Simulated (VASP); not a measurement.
## Ti2OsPt5: accuracy against cost in the smearing and plane-wave cutoff

Aim: find what the smearing and plane-wave cutoff change for Ti2OsPt5, and what they cost. The series runs use PBE, on a cell relaxed with PBE. The smearing tried: ISMEAR = -1, SIGMA = 0.01; ISMEAR = -1, SIGMA = 0.05; ISMEAR = -1, SIGMA = 0.1; ISMEAR = -1, SIGMA = 0.2; ISMEAR = -1, SIGMA = 0.5; ISMEAR = 1, SIGMA = 0.01; ISMEAR = 1, SIGMA = 0.05; ISMEAR = 1, SIGMA = 0.1; ISMEAR = 1, SIGMA = 0.2; ISMEAR = 1, SIGMA = 0.5; ISMEAR = -5. The plane-wave cutoff tried: ENCUT = 160; ENCUT = 210; ENCUT = 250; ENCUT = 270; ENCUT = 320; ENCUT = 360; ENCUT = 440; ENCUT = 550. The cell is invented: it takes the structure of COD entry 1539263, TiPt3 (space group 221 there), with some of its atoms replaced by other elements, volume scaled by an estimate. It may not be a known or stable phase.

Program: VASP 6.6.1. Level of theory: PBE; plane waves and PAW (Pt, Os, Ti_sv); invented cell. Results are calculated unless marked as measured.

## 1. The starting structure

Before any relaxation, the start is as follows. The structure is tetragonal, space group I4/mmm (No. 139). Conventional cell: a = 5.506 Å, b = 5.506 Å, c = 7.787 Å, α = 90.00°, β = 90.00°, γ = 90.00°. Nearest to Pt lie 8 Pt at 2.75 Å and 4 Ti at 2.75 Å. Nearest to Pt lie 4 Ti at 2.75 Å and 6 Pt at 2.75 Å and 2 Os at 2.75 Å. Os has 8 Pt at 2.75 Å and 4 Ti at 2.75 Å nearest. Nearest to Ti lie 10 Pt at 2.75 Å and 2 Os at 2.75 Å. It derives from TiPt3. it takes the structure of COD entry 1539263, TiPt3 (space group 221 there), with some of its atoms replaced by other elements, volume scaled by an estimate. Farther neighbours are not listed.

Structure file:

```xyz
8
Lattice="-2.7532 2.7532 3.8937 2.7532 -2.7532 3.8937 2.7532 2.7532 -3.8937" Properties=species:S:1:pos:R:3 pbc="T T T"
Pt    0.0000    0.0000    3.8937
Pt    1.3766   -1.3766    1.9468
Pt   -1.3766    1.3766    1.9468
Pt    1.3766    1.3766    1.9468
Pt    1.3766    1.3766   -1.9468
Os    0.0000    0.0000    0.0000
Ti    2.7532    0.0000    0.0000
Ti    0.0000    2.7532    0.0000
```

## 2. Relaxation of the start cell

The start need not lie at this functional's minimum. ISIF = 3 frees volume, shape and positions, and EDIFFG sets the threshold on forces and stress at which the search stops. PBE, the usual starting point, adds the gradient of the density.

Contents of INCAR:

```
SYSTEM = Ti2OsPt5
PREC = Accurate
ENCUT = 400
EDIFF = 1E-06
NELM = 100
ISMEAR = -1
SIGMA = 0.05
LREAL = .FALSE.
ALGO = Normal
GGA = PE
LORBIT = 11
LWAVE = .FALSE.
LCHARG = .FALSE.
KPAR = 4
IBRION = 2
NSW = 60
ISIF = 3
EDIFFG = -0.01
```

Contents of POSCAR:

```
Ti2OsPt5
1.0
   -2.7532380000      2.7532380000      3.8936660000
    2.7532380000     -2.7532380000      3.8936660000
    2.7532380000      2.7532380000     -3.8936660000
Pt Os Ti
5 1 2
Direct
    0.5000000000      0.5000000000      0.0000000000
    0.0000000000      0.5000000000      0.0000000000
    0.5000000000      0.0000000000      0.0000000000
    0.5000000000      0.5000000000      0.5000000000
    0.0000000000      0.0000000000      0.5000000000
    0.0000000000      0.0000000000      0.0000000000
    0.0000000000      0.5000000000      0.5000000000
    0.5000000000      0.0000000000      0.5000000000
```

Contents of KPOINTS:

```
Automatic mesh
0
Gamma
7 7 7
0 0 0
```

Potentials, in the order of the species: Pt, Os and Ti_sv (PBE family, release 64).

Run with:

```
$ mpirun -np 4 vasp_std
```

Output:

```text
[banner, memory and clock lines left out]
running    4 mpi-ranks, on    1 nodes
 distrk:  each k-point on    1 cores,    4 groups
 distr:  one band on    1 cores,    1 groups

 POSCAR found type information on POSCAR PtOsTi
 POSCAR found :  3 types and       8 ions
 LDA part: xc-table for (Slater+PW92), standard interpolation
 POSCAR, INCAR and KPOINTS ok, starting setup
 FFT: planning ... GRIDC
 FFT: planning ... GRID_SOFT
 FFT: planning ... GRID
 WAVECAR not read
 entering main loop
       N       E                     dE             d eps       ncg     rms          rms(c)
DAV:   1     0.767980039728E+03    0.76798E+03   -0.34433E+04  4088   0.152E+03
DAV:   2     0.271964873005E+02   -0.74078E+03   -0.70918E+03  4040   0.456E+02
DAV:   3    -0.624309014439E+02   -0.89627E+02   -0.85521E+02  6420   0.138E+02
DAV:   4    -0.692429346083E+02   -0.68120E+01   -0.67504E+01  5552   0.347E+01
DAV:   5    -0.695635300489E+02   -0.32060E+00   -0.32024E+00  5616   0.655E+00    0.318E+01
DAV:   6    -0.659033515216E+02    0.36602E+01   -0.36560E+01  5778   0.355E+01    0.209E+01
DAV:   7    -0.647735650531E+02    0.11298E+01   -0.39993E+01  5640   0.284E+01    0.123E+01
DAV:   8    -0.632376490679E+02    0.15359E+01   -0.44507E+00  5496   0.128E+01    0.404E+00
DAV:   9    -0.631962707594E+02    0.41378E-01   -0.12849E+00  6324   0.474E+00    0.220E+00
DAV:  10    -0.631857645271E+02    0.10506E-01   -0.11583E-01  5377   0.200E+00    0.143E+00
DAV:  11    -0.631737492404E+02    0.12015E-01   -0.19506E-01  5730   0.235E+00    0.602E-01
DAV:  12    -0.631698367908E+02    0.39124E-02   -0.34404E-02  5575   0.108E+00    0.268E-01
DAV:  13    -0.631692808161E+02    0.55597E-03   -0.28661E-03  5888   0.309E-01    0.110E-01
DAV:  14    -0.631692221690E+02    0.58647E-04   -0.63294E-04  5463   0.127E-01    0.191E-02
DAV:  15    -0.631692199813E+02    0.21877E-05   -0.34401E-05  5304   0.369E-02    0.666E-03
DAV:  16    -0.631692211433E+02   -0.11620E-05   -0.15751E-06  3202   0.819E-03    0.439E-03
DAV:  17    -0.631692209935E+02    0.14977E-06   -0.43293E-07  2744   0.376E-03
   1 F= -.63169221E+02 E0= -.63151605E+02  d E =-.631692E+02
 curvature:   0.00 expect dE= 0.000E+00 dE for cont linesearch  0.000E+00
 trial: gam= 0.00000 g(F)=  0.229E-57 g(S)=  0.501E+00 ort = 0.000E+00 (trialstep = 0.100E+01)
 search vector abs. value=  0.501E+00
 bond charge predicted
       N       E                     dE             d eps       ncg     rms          rms(c)
DAV:   1    -0.690977149623E+02   -0.59285E+01   -0.15611E+02  4456   0.866E+01    0.183E+01
DAV:   2    -0.654309793665E+02    0.36667E+01   -0.42803E+01  5763   0.373E+01    0.127E+01
DAV:   3    -0.632749792072E+02    0.21560E+01   -0.17563E+01  7138   0.246E+01    0.804E+00
DAV:   4    -0.630390353398E+02    0.23594E+00   -0.62508E+00  5836   0.126E+01    0.422E+00
DAV:   5    -0.628428735188E+02    0.19616E+00   -0.14698E+00  5513   0.645E+00    0.326E+00
DAV:   6    -0.628741886069E+02   -0.31315E-01   -0.20583E-01  5484   0.223E+00    0.147E+00
DAV:   7    -0.628846255183E+02   -0.10437E-01   -0.67319E-02  6037   0.128E+00    0.808E-01
DAV:   8    -0.628920728871E+02   -0.74474E-02   -0.25819E-02  5760   0.630E-01    0.379E-01
DAV:   9    -0.628929207962E+02   -0.84791E-03   -0.28874E-03  5263   0.269E-01    0.174E-01
DAV:  10    -0.628929345942E+02   -0.13798E-04   -0.13591E-03  5782   0.202E-01    0.298E-02
DAV:  11    -0.628929333609E+02    0.12334E-05   -0.86938E-05  6196   0.406E-02    0.160E-02
DAV:  12    -0.628929333363E+02    0.24572E-07   -0.11774E-05  4967   0.174E-02    0.401E-03
DAV:  13    -0.628929331887E+02    0.14758E-06   -0.68853E-07  2786   0.507E-03
   2 F= -.62892933E+02 E0= -.62873682E+02  d E =0.276288E+00
[...]
3 F= -.63243402E+02 E0= -.63225339E+02  d E =-.741808E-01
[...]
4 F= -.63243442E+02 E0= -.63225389E+02  d E =-.742212E-01
[...]
5 F= -.63257780E+02 E0= -.63239754E+02  d E =-.143374E-01
 trial-energy change:   -0.014337  1 .order   -0.014183   -0.024685   -0.003681
 step:   1.0040(harm=  1.0113)  dis= 0.00000  next Energy=   -63.258087 (dE=-0.146E-01)
 bond charge predicted
       N       E                     dE             d eps       ncg     rms          rms(c)
DAV:   1    -0.632591779479E+02   -0.13984E-02   -0.97118E-02  3958   0.200E+00    0.232E-01
DAV:   2    -0.632584535634E+02    0.72438E-03   -0.34417E-03  4039   0.337E-01    0.125E-01
DAV:   3    -0.632581817565E+02    0.27181E-03   -0.10216E-03  5193   0.216E-01    0.743E-02
DAV:   4    -0.632581084313E+02    0.73325E-04   -0.49140E-04  5664   0.128E-01    0.332E-02
DAV:   5    -0.632580970152E+02    0.11416E-04   -0.86320E-05  5877   0.479E-02    0.179E-02
DAV:   6    -0.632580965930E+02    0.42229E-06   -0.10581E-05  4849   0.200E-02    0.784E-03
DAV:   7    -0.632580967917E+02   -0.19870E-06   -0.11675E-06  2911   0.760E-03
   6 F= -.63258097E+02 E0= -.63240101E+02  d E =-.146546E-01
 curvature:  -0.53 expect dE=-0.348E-05 dE for cont linesearch -0.304E-06
 trial: gam=-0.00067 g(F)=  0.288E-57 g(S)=  0.652E-05 ort = 0.131E-03 (trialstep = 0.889E+00)
 search vector abs. value=  0.636E-05
 reached required accuracy - stopping structural energy minimisation
```

Run time: 5.4 min. Hardware: 4 MPI ranks of Intel Xeon Platinum 8488C (Sapphire Rapids), shared host; peak memory 1.2 GiB; 22 min of CPU time.

The logs omit lines about the potential files and the build; timing stands in the text.

OUTCAR, selected parts (step 2):

```text
ion  position               nearest neighbor table
   1  0.500  0.500  0.000-   2 2.75   3 2.75   4 2.75   5 2.75   4 2.75   3 2.75   2 2.75   5 2.75
                             8 2.75   7 2.75   7 2.75   8 2.75
   2  0.000  0.500  0.000-   1 2.75   6 2.75   7 2.75   8 2.75   7 2.75   6 2.75   1 2.75   8 2.75
                             5 2.75   5 2.75   4 2.75   4 2.75
   3  0.500  0.000  0.000-   1 2.75   6 2.75   7 2.75   8 2.75   8 2.75   1 2.75   6 2.75   7 2.75
                             4 2.75   5 2.75   5 2.75   4 2.75
   4  0.500  0.500  0.500-   1 2.75   6 2.75   7 2.75   8 2.75   1 2.75   8 2.75   7 2.75   6 2.75
                             3 2.75   3 2.75   2 2.75   2 2.75
   5  0.000  0.000  0.500-   1 2.75   6 2.75   7 2.75   8 2.75   6 2.75   7 2.75   8 2.75   1 2.75
                             2 2.75   3 2.75   3 2.75   2 2.75
   6  0.000  0.000  0.000-   2 2.75   3 2.75   4 2.75   5 2.75   5 2.75   2 2.75   3 2.75   4 2.75
                             7 2.75   7 2.75   8 2.75   8 2.75
   7  0.000  0.500  0.500-   2 2.75   3 2.75   4 2.75   5 2.75   2 2.75   5 2.75   4 2.75   3 2.75
                             6 2.75   1 2.75   1 2.75   6 2.75
   8  0.500  0.000  0.500-   2 2.75   3 2.75   4 2.75   5 2.75   3 2.75   4 2.75   5 2.75   2 2.75
                             1 2.75   1 2.75   6 2.75   6 2.75

  LATTYP: Found a face centered cubic cell.
 ALAT       =     7.7873325200

 Subroutine GETGRP returns: Found 16 space group operations
 (whereof 16 operations were pure point group operations)

The static configuration has the point symmetry D_4h.

 Found     40 irreducible k-points:

   k-points           NKPTS =     40   k-points in BZ     NKDIM =     40   number of bands    NBANDS=     49

   dimension x,y,z NGX =    36 NGY =   36 NGZ =   36
   dimension x,y,z NGXF=    72 NGYF=   72 NGZF=   72

   ENCUT  =  400.0 eV  29.40 Ry    5.42 a.u.   8.98  8.98  8.98*2*pi/ulx,y,z

   NELECT =      82.0000    total number of electrons

 k-points in reciprocal lattice and weights: Automatic mesh
   0.00000000  0.00000000  0.00000000       0.003
   0.14285714  0.00000000  0.00000000       0.023
   0.28571429  0.00000000 -0.00000000       0.023
   0.42857143  0.00000000 -0.00000000       0.023
   0.14285714  0.14285714  0.00000000       0.023
   0.14285714 -0.14285714  0.14285714       0.012
   0.28571429  0.14285714 -0.00000000       0.047
   0.28571429 -0.14285714  0.14285714       0.023
   0.42857143  0.14285714  0.00000000       0.047
[...]
-0.42857143 -0.42857143  0.28571429       0.023
  -0.14285714  0.14285714 -0.42857143       0.023

 average (electrostatic) potential at core
       1 -63.7075       2 -63.7933       3 -63.7933       4 -63.7933       5 -63.7933
       6 -41.1746       7 -71.0138       8 -71.0138

 E-fermi :  10.7094

 k-point     1 :       0.0000    0.0000    0.0000
  band No.  band energies     occupation
    ...
     35      10.4015      1.99577
     36      10.5717      1.88030
     37      10.5717      1.88029
     38      10.5923      1.82473
     39      10.5923      1.82473
     40      11.0102      0.00487
     41      11.4431      0.00000
     42      11.6921      0.00000
     43      11.6921      0.00000
     44      12.3121      0.00000
    ...

 k-point     2 :       0.1429    0.0000    0.0000
  band No.  band energies     occupation
    ...
     35       9.9004      2.00000
     36      10.2292      1.99987
     37      10.2622      1.99974
     38      10.5607      1.90281
     39      10.6692      1.38194
     40      10.7654      0.49193
     41      11.4973      0.00000
     42      11.5804      0.00000
     43      11.7076      0.00000
     44      11.7938      0.00000
    ...

 k-point     3 :       0.2857    0.0000   -0.0000
  band No.  band energies     occupation
    ...
     36       9.3253      2.00000
     37       9.8396      2.00000
     38       9.9873      2.00000
     39      10.0744      1.99999
     40      10.5854      1.84555
     41      10.7691      0.46500
     42      11.4067      0.00000
     43      11.5784      0.00000
     44      11.7146      0.00000
     45      12.0202      0.00000
    ...

  Total        0.0121668      0.0121668      0.0280346      0.0000000      0.0000000      0.0000000
  in kB        0.1611202      0.1611202      0.3712518      0.0000000      0.0000000      0.0000000
  external PRESSURE =       0.2311641 kB  Pullay stress =       0.0000000 kB

  energy-cutoff  :      400.00
  volume of cell :      120.99
      direct lattice vectors                 reciprocal lattice vectors
    -2.754365620  2.754365620  3.986876076     0.000000000  0.181530003  0.125411473
     2.754365620 -2.754365620  3.986876076     0.181530003  0.000000000  0.125411473
     2.754365620  2.754365620 -3.986876076     0.181530003  0.181530003  0.000000000

 POSITION                                       TOTAL-FORCE (eV/Angst)
 -----------------------------------------------------------------------------------
      0.00000      0.00000      3.98688        -0.000000     -0.000000      0.000000
      1.37718     -1.37718      1.99344        -0.000000      0.000000     -0.000000
     -1.37718      1.37718      1.99344        -0.000000     -0.000000      0.000000
      1.37718      1.37718      1.99344        -0.000000      0.000000      0.000000
      1.37718      1.37718     -1.99344         0.000000      0.000000     -0.000000
     -0.00000      0.00000      0.00000        -0.000000      0.000000     -0.000000
      2.75437      0.00000      0.00000        -0.000000      0.000000     -0.000000
      0.00000      2.75437      0.00000         0.000000      0.000000      0.000000
 -----------------------------------------------------------------------------------
    total drift:                                0.000000      0.000000     -0.000000

  FREE ENERGIE OF THE ION-ELECTRON SYSTEM (eV)
  ---------------------------------------------------
  free  energy   TOTEN  =       -63.2580967917 eV

  energy  without entropy=      -63.2221049589  energy(sigma->0) =      -63.24010088

 reached required accuracy - stopping structural energy minimisation

 total charge
# of ion       s       p       d       tot
------------------------------------------
    1        0.691   0.645   8.053   9.388
    2        0.707   0.692   8.010   9.409
    3        0.707   0.692   8.010   9.409
    4        0.707   0.692   8.010   9.409
    5        0.707   0.692   8.010   9.409
    6        0.619   0.552   6.013   7.184
    7        2.208   6.159   1.807  10.174
    8        2.208   6.159   1.807  10.174
--------------------------------------------------
tot          8.553  16.282  49.721  74.555

[... 3 further parts left out ...]
```

CONTCAR:

```
Ti2OsPt5
   1.00000000000000
    -2.7543656200467317    2.7543656200467317    3.9868760755820341
     2.7543656200467317   -2.7543656200467317    3.9868760755820341
     2.7543656200467317    2.7543656200467317   -3.9868760755820341
  Pt              Os              Ti
     5     1     2
Direct
     0.5000000000000000    0.5000000000000000    0.0000000000000000
     0.0000000000000000    0.5000000000000000    0.0000000000000000
     0.5000000000000000    0.0000000000000000    0.0000000000000000
     0.5000000000000000    0.5000000000000000    0.5000000000000000
     0.0000000000000000    0.0000000000000000    0.5000000000000000
     0.0000000000000000    0.0000000000000000    0.0000000000000000
     0.0000000000000000    0.5000000000000000    0.5000000000000000
     0.5000000000000000    0.0000000000000000    0.5000000000000000
```

The run keeps the 16 symmetry operations of its start, so it cannot find a distortion of lower symmetry.

Relaxation path:

```
step  energy less that of the first step (eV)  largest force (eV/Å)  pressure (GPa)  volume (Å³)
   1                                   0.0000                0.0000            6.73       118.06
   2                                   0.2763                0.0000          -13.77       128.96
   3                                  -0.0742                0.0000           -0.71       121.37
   4                                  -0.0742                0.0000           -0.56       121.30
   5                                  -0.0886                0.0000           -0.06       121.03
   6                                  -0.0889                0.0000            0.02       120.99
```

| conventional cell, symmetrised | before | after | change |
| --- | --- | --- | --- |
| a (Å) | 5.506 | 5.509 | +0.0 % |
| b (Å) | 5.506 | 5.509 | +0.0 % |
| c (Å) | 7.787 | 7.974 | +2.4 % |
| volume (Å³/atom) | 14.76 | 15.12 | +2.5 % |

The relaxed structure:

```cif
data_structure
_symmetry_space_group_name_H-M 'P 1'
_symmetry_Int_Tables_number 1
_cell_length_a 5.5739
_cell_length_b 5.5739
_cell_length_c 5.5739
_cell_angle_alpha 120.772
_cell_angle_beta 120.772
_cell_angle_gamma 88.668
_cell_volume 120.99
loop_
_atom_site_label
_atom_site_type_symbol
_atom_site_fract_x
_atom_site_fract_y
_atom_site_fract_z
_atom_site_occupancy
Pt1 Pt 0.50000 0.50000 0.00000 1
Pt2 Pt 0.00000 0.50000 0.00000 1
Pt3 Pt 0.50000 0.00000 0.00000 1
Pt4 Pt 0.50000 0.50000 0.50000 1
Pt5 Pt 0.00000 0.00000 0.50000 1
Os6 Os 0.00000 0.00000 0.00000 1
Ti7 Ti 0.00000 0.50000 0.50000 1
Ti8 Ti 0.50000 0.00000 0.50000 1
```

This step gave:

```
electrons                       : 82
bands                           : 49
irreducible k-points            : 40
symmetry operations             : 16
free energy (TOTEN)             : -63.2581 eV
energy at zero smearing         : -63.2401 eV
Fermi energy                    : 10.71 eV
pressure                        : 0.02312 GPa
metallic                        : yes
SCF cycles over all ionic steps : 68
```

It ends with forces that vanish by symmetry and a pressure of 0.02 GPa.

(Continued in part 2 of 5.)

[Lines on the potential files, build, host, timing and source positions are cut from VASP's logs without a mark.]

[Logs are printed without paths, hosts, clocks, repeated set-up lines and the standing remarks that a program may print on its own settings, such as how far it seeks lower states.]

[Hosts, paths, dates, database ids (printed as entryN), source tags and the programs' standing remarks are cut or masked in the printed files.]

[A measured line is paired with the nearest computed mode of its activity, which favours agreement.]

[In band tables of VASP the shares of atoms and orbitals are scaled to a sum of 1 inside the atoms' spheres.]
